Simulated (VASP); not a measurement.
Input:

```cif
data_N4Y4
_chemical_formula_sum 'Y4 N4'
_space_group_name_H-M_alt 'Fm-3m'
_space_group_IT_number 225
_space_group_name_Hall '-F 4 2 3'
_cell_length_a 4.88020
_cell_length_b 4.88020
_cell_length_c 4.88020
_cell_angle_alpha 90.000
_cell_angle_beta 90.000
_cell_angle_gamma 90.000
loop_
_atom_site_label
_atom_site_type_symbol
_atom_site_symmetry_multiplicity
_atom_site_Wyckoff_symbol
_atom_site_fract_x
_atom_site_fract_y
_atom_site_fract_z
_atom_site_occupancy
Y1 Y 4 a 0.00000 0.00000 0.00000 1
N1 N 4 b 0.50000 0.50000 0.50000 1
```
(The calculation used a cell of 2 atoms; values per cell refer to that cell.)

The numbers are results of optB86b-vdW, VASP's PBE PAW potentials (set 64) (plane waves; VASP), not measurements. Settings: 520 eV cut-off, 9×9×9 Γ-centred mesh, Gaussian smearing of 0.050 eV, potentials Y_sv N.

**Question.** Give the energy at these volumes per atom, relative to the lowest: 13.66, 14.09, 14.53, 14.96, 15.40 Å³.

**Answer.** 30.6, 7.3, 0.0, 6.5, 24.6 meV/atom. A third-order Birch-Murnaghan fit gives B0 = 168 GPa and B0′ = 4.2.

Measured: a 4.877 Å (computed value off by +0.1 %), as given by G. Soto et al., Computational Materials Science (2007), arXiv:cond-mat/0703568. The calculation is for a static lattice, while the measured a holds thermal and zero-point effects, which are part of the difference.

The compound is YN in the rock salt structure. The cell shown is the minimum of the fit at this level.
